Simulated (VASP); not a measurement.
Here is a VASP 6.6.1 calculation.

The input INCAR:

```
PREC = Accurate ; ENCUT = 600
EDIFF = 1E-6 ; ISMEAR = 1
SIGMA = 0.1 ; LREAL = False
LASPH = True ; NELM = 80
ALGO = Normal ; ISIF = 3
LWAVE = False ; LCHARG = False
GGA = PS ; IBRION = 2
NSW = 90 ; EDIFFG = -0.01
KPAR = 2
```

File KPOINTS:

```
regular mesh
0
Gamma
  9 9 6
```

File POSCAR:

```
In2Bi
1.0
    5.4760000000      0.0000000000      0.0000000000
   -2.7380000000      4.7423551111      0.0000000000
    0.0000000000      0.0000000000      6.5400000000
In Bi
4 2
Direct
    0.0000000000      0.0000000000      0.0000000000
    0.0000000000      0.0000000000      0.5000000000
    0.3333333333      0.6666666667      0.7500000000
    0.6666666667      0.3333333333      0.2500000000
    0.3333333333      0.6666666667      0.2500000000
    0.6666666667      0.3333333333      0.7500000000
```

Potentials or basis: VASP PAW PBE potentials, release 64 (In_d, Bi_d).

Launch:

```console
$ cat potpaw_PBE.64/In_d/POTCAR potpaw_PBE.64/Bi_d/POTCAR > POTCAR
$ mpirun -np 2 vasp_std > vasp.out
```

Predict the space group after relaxing (to 0.05 Å).

P6_3/mmc (No. 194).

Predict the relaxed cell.

a = 5.421 Å, b = 5.421 Å, c = 6.563 Å, α = 90.00°, β = 90.00°, γ = 120.00°.

What does it give for the relaxed volume?

27.84 Å³/atom.

Step by step:
| step | energy change (eV) | largest force (eV/Å) | pressure (GPa) | volume (Å³) |
| --- | --- | --- | --- | --- |
| 1 | 0.0000 | 0.0000 | -0.76 | 169.84 |
| 2 | -0.0071 | 0.0000 | 0.11 | 166.55 |
| 3 | -0.0073 | 0.0000 | 0.02 | 166.89 |
| 4 | -0.0073 | 0.0000 | 0.00 | 166.95 |
| 5 | -0.0075 | 0.0000 | 0.01 | 166.96 |
| 6 | -0.0080 | 0.0000 | 0.02 | 166.99 |
| 7 | -0.0081 | 0.0000 | 0.00 | 167.05 |
| 8 | -0.0083 | 0.0000 | -0.04 | 167.02 |

Caveat: the PAW data sets were made with another functional, which shifts forces and pressure a little.

The PBEsol cell relaxation behind this (6 atoms in its input) needed 15 min of wall time on 2 MPI ranks of Intel Xeon 6975P-C (Granite Rapids). The host was shared with other jobs.
